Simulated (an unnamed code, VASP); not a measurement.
# SrTeO3 (SrTeO3 (P2_1/c)): VASP beside the unnamed code

One calculation is typed for both programs; each brings its own data sets and cutoff. How far apart do they land? The structure shown is the end of the VASP relaxation below.

Calculated with the unnamed code; plane waves, with VASP 6.6.1 beside it; single point at r2SCAN.

## 1. Starting point

It takes space group P2_1/c (No. 14, monoclinic). Conventional cell: a = 6.794 Å, b = 7.246 Å, c = 8.684 Å, α = 90.00°, β = 126.55°, γ = 90.00°. Nearest to Sr lie 7 O at 2.53 to 2.79 Å. Te has 3 O at 1.86 to 1.88 Å nearest. Nearest to O lie 1 Te at 1.88 Å and 3 Sr at 2.57 to 2.79 Å. O has 1 Te at 1.87 Å and 2 Sr at 2.57 to 2.69 Å nearest. Nearest to O lie 1 Te at 1.86 Å and 2 Sr at 2.53 to 2.58 Å. Farther neighbours and most contacts between anions are not listed.

## 2. VASP: relaxation, r2SCAN

This run makes the geometry at which the two programs are then compared.

Lines of VASP's logs that name or quote its potential files are left out.

File INCAR:

```
SYSTEM = SrTeO3
PREC = Normal
ENCUT = 520
EDIFF = 1E-05
NELM = 120
ISMEAR = 0
SIGMA = 0.05
LREAL = Auto
ALGO = Normal
METAGGA = R2SCAN
LASPH = .TRUE.
NBANDS = 88
LORBIT = 11
LWAVE = .FALSE.
LCHARG = .FALSE.
KPAR = 2
NCORE = 2
IBRION = 2
NSW = 40
ISIF = 3
EDIFFG = -0.03
POTIM = 0.4
```

File POSCAR:

```
SrTeO3
1.0
    6.7918065000      0.0000000000      0.0000000000
    0.0000000000      7.2396522000      0.0000000000
   -5.1630274000      0.0000000000      6.9767565000
Sr Te O
4 4 12
Direct
    0.8611382700      0.6289643900      0.1304814000
    0.1388617300      0.1289643900      0.3695186000
    0.1388617300      0.3710356100      0.8695186000
    0.8611382700      0.8710356100      0.6304814000
    0.3733117200      0.8300613100      0.1035502100
    0.6266882800      0.3300613100      0.3964497900
    0.6266882800      0.1699386900      0.8964497900
    0.3733117200      0.6699386900      0.6035502100
    0.0877845500      0.8147703800      0.4788161400
    0.9122154500      0.3147703800      0.0211838600
    0.9122154500      0.1852296200      0.5211838600
    0.0877845500      0.6852296200      0.9788161400
    0.3946920600      0.9109981700      0.3176774700
    0.6053079400      0.4109981700      0.1823225300
    0.6053079400      0.0890018300      0.6823225300
    0.3946920600      0.5890018300      0.8176774700
    0.2250050400      0.0288115300      0.9353369500
    0.7749949600      0.5288115300      0.5646630500
    0.7749949600      0.9711884700      0.0646630500
    0.2250050400      0.4711884700      0.4353369500
```

File KPOINTS:

```
Automatic mesh
0
Gamma
3 2 3
0 0 0
```

The projector-augmented-wave data sets are Sr_sv, Te and O (PBE family, release 64).

Started as:

```sh
$ mpirun -np 4 vasp_std
```

Numbers of over 12 decimals in the logs are rounded to 6 here.

Log:

```text
[banner, memory and clock lines left out]
running    4 mpi-ranks, on    1 nodes
 distrk:  each k-point on    2 cores,    2 groups
 distr:  one band on    2 cores,    1 groups

 POSCAR found type information on POSCAR SrTeO
 POSCAR found :  3 types and      20 ions
|                                                                             |
|               ----> ADVICE to this user running VASP <----                  |
|                                                                             |
|     You enforced a specific xc type in the INCAR file but a different       |
|     [... a line on the potential file left out ...]
|     I HOPE YOU KNOW WHAT YOU ARE DOING!                                     |
|                                                                             |

 LDA part: xc-table for (None), standard interpolation
 POSCAR, INCAR and KPOINTS ok, starting setup
 FFT: planning ... GRIDC
 FFT: planning ... GRID_SOFT
 FFT: planning ... GRID
 WAVECAR not read
 entering main loop
       N       E                     dE             d eps       ncg     rms          rms(c)
DAV:   1     0.782710260987E+03    0.78271E+03   -0.70061E+04  1760   0.147E+03
DAV:   2    -0.249699845462E+03   -0.10324E+04   -0.99747E+03  2136   0.340E+02
DAV:   3    -0.341404582151E+03   -0.91705E+02   -0.90953E+02  2248   0.981E+01
DAV:   4    -0.345191842413E+03   -0.37873E+01   -0.37732E+01  2920   0.172E+01
DAV:   5    -0.345396713573E+03   -0.20487E+00   -0.20481E+00  2544   0.266E+00    0.552E+01
DAV:   6    -0.274511125609E+03    0.70886E+02   -0.77932E+01  2264   0.286E+01    0.389E+01
DAV:   7    -0.276310073721E+03   -0.17989E+01   -0.98197E+00  2128   0.867E+00    0.142E+01
DAV:   8    -0.276411880865E+03   -0.10181E+00   -0.90017E-01  2240   0.359E+00    0.606E+00
DAV:   9    -0.276453009291E+03   -0.41128E-01   -0.25492E-01  2072   0.193E+00    0.132E+00
DAV:  10    -0.276459892020E+03   -0.68827E-02   -0.26959E-02  2392   0.551E-01    0.723E-01
DAV:  11    -0.276463823443E+03   -0.39314E-02   -0.10451E-02  2056   0.422E-01    0.336E-01
DAV:  12    -0.276463886395E+03   -0.62952E-04   -0.14530E-03  2096   0.169E-01    0.125E-01
DAV:  13    -0.276463990863E+03   -0.10447E-03   -0.36826E-04  2000   0.699E-02    0.562E-02
DAV:  14    -0.276463981362E+03    0.95009E-05   -0.45656E-05  1904   0.316E-02
   1 F= -.27646398E+03 E0= -.27646398E+03  d E =-.276464E+03
[... from here on, the cycles between the ionic steps are left out ...]
   2 F= -.27646414E+03 E0= -.27646414E+03  d E =-.161402E-03
   3 F= -.27646417E+03 E0= -.27646417E+03  d E =-.189739E-03
   4 F= -.27646442E+03 E0= -.27646442E+03  d E =-.248850E-03
   5 F= -.27646483E+03 E0= -.27646483E+03  d E =-.655470E-03
   6 F= -.27646441E+03 E0= -.27646441E+03  d E =-.243600E-03
   7 F= -.27646488E+03 E0= -.27646488E+03  d E =-.706485E-03
   8 F= -.27646489E+03 E0= -.27646489E+03  d E =-.721160E-03
 curvature:  -1.92 expect dE=-0.156E-02 dE for cont linesearch -0.918E-05
 trial: gam= 1.45903 g(F)=  0.789E-03 g(S)=  0.204E-04 ort = 0.634E-04 (trialstep = 0.323E+00)
 search vector abs. value=  0.279E-02
 bond charge predicted
       N       E                     dE             d eps       ncg     rms          rms(c)
DAV:   1    -0.276465021201E+03   -0.12554E-03   -0.42102E-02  1760   0.752E-01    0.105E-01
DAV:   2    -0.276465093710E+03   -0.72509E-04   -0.11994E-03  2016   0.119E-01    0.288E-02
DAV:   3    -0.276465088157E+03    0.55532E-05   -0.13368E-05  1408   0.185E-02
   9 F= -.27646509E+03 E0= -.27646509E+03  d E =-.195895E-03
 trial-energy change:   -0.000196  1 .order   -0.000190   -0.000291   -0.000089
 step:   0.4641(harm=  0.4641)  dis= 0.00117  next Energy=  -276.465102 (dE=-0.209E-03)
 reached required accuracy - stopping structural energy minimisation
```

OUTCAR, selected parts (step 2):

```text
ion  position               nearest neighbor table
   1  0.861  0.629  0.130-  19 2.53  10 2.57  20 2.58  14 2.58  12 2.58  16 2.69   9 2.79   8 3.47
                             5 3.50   7 3.72   8 3.74   5 3.90   2 4.04   2 4.04   6 4.11   3 4.15
   2  0.139  0.129  0.370-  20 2.53   9 2.57  19 2.58  13 2.58  11 2.58  15 2.69  10 2.79   7 3.47
                             6 3.50   8 3.72   7 3.74   6 3.90   1 4.04   1 4.04   5 4.11   4 4.15
   3  0.139  0.371  0.870-  17 2.53  12 2.57  18 2.58  16 2.58  10 2.58  14 2.69  11 2.79   6 3.47
                             7 3.50   5 3.72   6 3.74   7 3.90   4 4.04   4 4.04   8 4.11   1 4.15
   4  0.861  0.871  0.630-  18 2.53  11 2.57  17 2.58  15 2.58   9 2.58  13 2.69  12 2.79   5 3.47
                             8 3.50   6 3.72   5 3.74   8 3.90   3 4.04   3 4.04   7 4.11   2 4.15
   5  0.373  0.830  0.104-  17 1.86  13 1.87  12 1.88   4 3.47   1 3.50   3 3.72   4 3.74   1 3.90
                             2 4.11   3 4.26
   6  0.627  0.330  0.396-  18 1.86  14 1.87  11 1.88   3 3.47   2 3.50   4 3.72   3 3.74   2 3.90
                             1 4.11   4 4.26
   7  0.627  0.170  0.896-  19 1.86  15 1.87  10 1.88   2 3.47   3 3.50   1 3.72   2 3.74   3 3.90
                             4 4.11   1 4.26
   8  0.373  0.670  0.604-  20 1.86  16 1.87   9 1.88   1 3.47   4 3.50   2 3.72   1 3.74   4 3.90
                             3 4.11   2 4.26
   9  0.088  0.815  0.479-   8 1.88   2 2.57   4 2.58   1 2.79
  10  0.912  0.315  0.021-   7 1.88   1 2.57   3 2.58   2 2.79
  11  0.912  0.185  0.521-   6 1.88   4 2.57   2 2.58   3 2.79
  12  0.088  0.685  0.979-   5 1.88   3 2.57   1 2.58   4 2.79
  13  0.395  0.911  0.318-   5 1.87   2 2.58   4 2.69
  14  0.605  0.411  0.182-   6 1.87   1 2.58   3 2.69
  15  0.605  0.089  0.682-   7 1.87   4 2.58   2 2.69
  16  0.395  0.589  0.818-   8 1.87   3 2.58   1 2.69
  17  0.225  0.029  0.935-   5 1.86   3 2.53   4 2.58
  18  0.775  0.529  0.565-   6 1.86   4 2.53   3 2.58
  19  0.775  0.971  0.065-   7 1.86   1 2.53   2 2.58
  20  0.225  0.471  0.435-   8 1.86   2 2.53   1 2.58

  LATTYP: Found a simple monoclinic cell.
 ALAT       =     6.7918065000
 B/A-ratio  =     1.0659391135
 C/A-ratio  =     1.0548533573
 COS(beta)  =    -0.2273446791

 Subroutine GETGRP returns: Found  4 space group operations
 (whereof  2 operations were pure point group operations)

The static configuration has the point symmetry S_2 .
 The point group associated with its full space group is C_2h.

 Found     10 irreducible k-points:

   k-points           NKPTS =     10   k-points in BZ     NKDIM =     10   number of bands    NBANDS=     88

   dimension x,y,z NGX =    40 NGY =   40 NGZ =   48
   dimension x,y,z NGXF=    80 NGYF=   80 NGZF=   96

   ENCUT  =  520.0 eV  38.22 Ry    6.18 a.u.  12.63 13.46 16.14*2*pi/ulx,y,z

   NELECT =     136.0000    total number of electrons

 k-points in reciprocal lattice and weights: Automatic mesh
   0.00000000  0.00000000  0.00000000       0.056
   0.33333333  0.00000000  0.00000000       0.111
   0.00000000  0.50000000  0.00000000       0.056
   0.33333333  0.50000000  0.00000000       0.111
   0.00000000  0.00000000  0.33333333       0.111
   0.33333333  0.00000000  0.33333333       0.111
  -0.33333333  0.00000000  0.33333333       0.111
   0.00000000  0.50000000  0.33333333       0.111
   0.33333333  0.50000000  0.33333333       0.111
  -0.33333333  0.50000000  0.33333333       0.111

 average (electrostatic) potential at core
       1 -40.3373       2 -40.3373       3 -40.3373       4 -40.3373       5 -97.0219
       6 -97.0219       7 -97.0219       8 -97.0219       9 -74.7857      10 -74.7857
      11 -74.7857      12 -74.7857      13 -74.7967      14 -74.7967      15 -74.7967
      16 -74.7967      17 -74.7287      18 -74.7287      19 -74.7287      20 -74.7287

 E-fermi :   2.5162

 k-point     1 :       0.0000    0.0000    0.0000
  band No.  band energies     occupation
    ...
     64       1.3765      2.00000
     65       1.5420      2.00000
     66       1.9910      2.00000
     67       2.0028      2.00000
     68       2.0833      2.00000
     69       6.3670      0.00000
     70       6.8632      0.00000
     71       7.4383      0.00000
     72       7.4545      0.00000
     73       7.6859      0.00000
    ...

 k-point     2 :       0.3333    0.0000    0.0000
  band No.  band energies     occupation
    ...
     64       1.5079      2.00000
     65       1.8046      2.00000
     66       1.8180      2.00000
     67       2.0660      2.00000
     68       2.1619      2.00000
     69       6.7832      0.00000
     70       6.9182      0.00000
     71       7.0187      0.00000
     72       7.2496      0.00000
     73       7.5039      0.00000
    ...

 k-point     3 :       0.0000    0.5000    0.0000
  band No.  band energies     occupation
    ...
     64       1.3173      2.00000
     65       1.7397      2.00000
     66       1.7397      2.00000
     67       2.0520      2.00000
     68       2.0520      2.00000
     69       6.5267      0.00000
     70       6.5267      0.00000
     71       6.9918      0.00000
     72       6.9918      0.00000
     73       7.7858      0.00000
    ...

  Total        0.0257218     -0.0661237      0.0482497      0.0000000      0.0000000     -0.0619702
  in kB        0.1200071     -0.3085060      0.2251131      0.0000000      0.0000000     -0.2891276
  external PRESSURE =       0.0122047 kB  Pullay stress =       0.0000000 kB

  energy-cutoff  :      520.00
  volume of cell :      343.40
      direct lattice vectors                 reciprocal lattice vectors
     6.793501398  0.000000000 -0.003683900     0.147258633  0.000000000  0.109049870
     0.000000000  7.246004422  0.000000000     0.000000000  0.138007092  0.000000000
    -5.168098471  0.000000000  6.978890603     0.000077732  0.000000000  0.143346813

 POSITION                                       TOTAL-FORCE (eV/Angst)
 -----------------------------------------------------------------------------------
      5.17440      4.55833      0.90923         0.001947     -0.008952      0.000261
     -0.96495      0.93532      2.57653        -0.001947     -0.008952     -0.000261
     -3.54900      2.68768      6.06597        -0.001947      0.008952     -0.000261
      2.59035      6.31068      4.39868         0.001947      0.008952      0.000261
      1.99890      6.01835      0.72508        -0.005380     -0.025539      0.013093
      2.21056      2.39534      2.76068         0.005380     -0.025539     -0.013093
     -0.37349      1.22766      6.25012         0.005380      0.025539     -0.013093
     -0.58515      4.85066      4.21453        -0.005380      0.025539      0.013093
     -1.87702      5.90483      3.34488        -0.003935     -0.001597      0.000066
      6.08647      2.28183      0.14088         0.003935     -0.001597     -0.000066
      3.50242      1.34117      3.63033         0.003935      0.001597     -0.000066
     -4.46107      4.96417      6.83433        -0.003935      0.001597      0.000066
      1.03623      6.60070      2.22017        -0.004433      0.000847     -0.009481
      3.17322      2.97770      1.26559         0.004433      0.000847      0.009481
      0.58917      0.64531      4.75504         0.004433     -0.000847      0.009481
     -1.54782      4.26831      5.70961        -0.004433     -0.000847     -0.009481
     -3.30895      0.21048      6.53038        -0.015754      0.007323     -0.008694
      2.35031      3.83348      3.93427         0.015754      0.007323      0.008694
      4.93436      7.03553      0.44483         0.015754     -0.007323      0.008694
     -0.72490      3.41253      3.04093        -0.015754     -0.007323     -0.008694
 -----------------------------------------------------------------------------------
    total drift:                               -0.000000      0.000000      0.000000

  FREE ENERGIE OF THE ION-ELECTRON SYSTEM (eV)
  ---------------------------------------------------
  free  energy   TOTEN  =      -276.4650881566 eV

  energy  without entropy=     -276.4650881566  energy(sigma->0) =     -276.46508816

 reached required accuracy - stopping structural energy minimisation

 total charge
# of ion       s       p       d       tot
------------------------------------------
    1        2.000   5.883   0.171   8.054
    2        2.000   5.883   0.171   8.054
    3        2.000   5.883   0.171   8.054
    4        2.000   5.883   0.171   8.054
    5        1.381   1.685   0.296   3.362
    6        1.381   1.685   0.296   3.362
    7        1.381   1.685   0.296   3.362
    8        1.381   1.685   0.296   3.362
    9        1.578   3.478   0.000   5.056
   10        1.578   3.478   0.000   5.056
   11        1.578   3.478   0.000   5.056
   12        1.578   3.478   0.000   5.056
   13        1.582   3.460   0.000   5.042
   14        1.582   3.460   0.000   5.042
   15        1.582   3.460   0.000   5.042
   16        1.582   3.460   0.000   5.042
   17        1.580   3.477   0.000   5.057
   18        1.580   3.477   0.000   5.057
   19        1.580   3.477   0.000   5.057
   20        1.580   3.477   0.000   5.057
--------------------------------------------------
tot         32.486  71.930   1.866 106.282

[... 3 further parts left out ...]
```

CONTCAR:

```
SrTeO3
   1.00000000000000
     6.7935013979234036    0.0000000000000000   -0.0036839001429109
     0.0000000000000000    7.2460044221608104    0.0000000000000000
    -5.1680984713486113    0.0000000000000000    6.9788906029069757
  Sr              Te              O
     4     4    12
Direct
     0.8611265079454171    0.6290813924162387    0.1307376946692521
     0.1388734920545829    0.1290813924162389    0.3692623053307479
     0.1388734920545829    0.3709186075837611    0.8692623053307479
     0.8611265079454171    0.8709186075837613    0.6307376946692521
     0.3734250320216461    0.8305745121349750    0.1040938310594600
     0.6265749679783538    0.3305745121349749    0.3959061689405400
     0.6265749679783538    0.1694254878650251    0.8959061689405401
     0.3734250320216461    0.6694254878650250    0.6040938310594599
     0.0883519244238432    0.8149090473470003    0.4793319654927954
     0.9116480755761567    0.3149090473470004    0.0206680345072046
     0.9116480755761567    0.1850909526529996    0.5206680345072047
     0.0883519244238432    0.6850909526529997    0.9793319654927953
     0.3947035323230188    0.9109431375971361    0.3183346459356802
     0.6052964676769813    0.4109431375971362    0.1816653540643197
     0.6052964676769813    0.0890568624028638    0.6816653540643198
     0.3947035323230188    0.5890568624028639    0.8183346459356802
     0.2248649730668814    0.0290471814098279    0.9358516735157036
     0.7751350269331186    0.5290471814098279    0.5641483264842964
     0.7751350269331186    0.9709528185901721    0.0641483264842963
     0.2248649730668814    0.4709528185901721    0.4358516735157036
```

The run keeps the 4 symmetry operations of its start, so it cannot find a distortion of lower symmetry.

(Continued in part 2 of 2.)

[Lines on the potential files, build, host, timing and source positions are cut from VASP's logs without a mark.]

[Logs are printed without paths, hosts, clocks, repeated set-up lines and the standing remarks that a program may print on its own settings, such as how far it seeks lower states.]

[Hosts, paths, dates, database ids (printed as entryN), source tags and the programs' standing remarks are cut or masked in the printed files.]
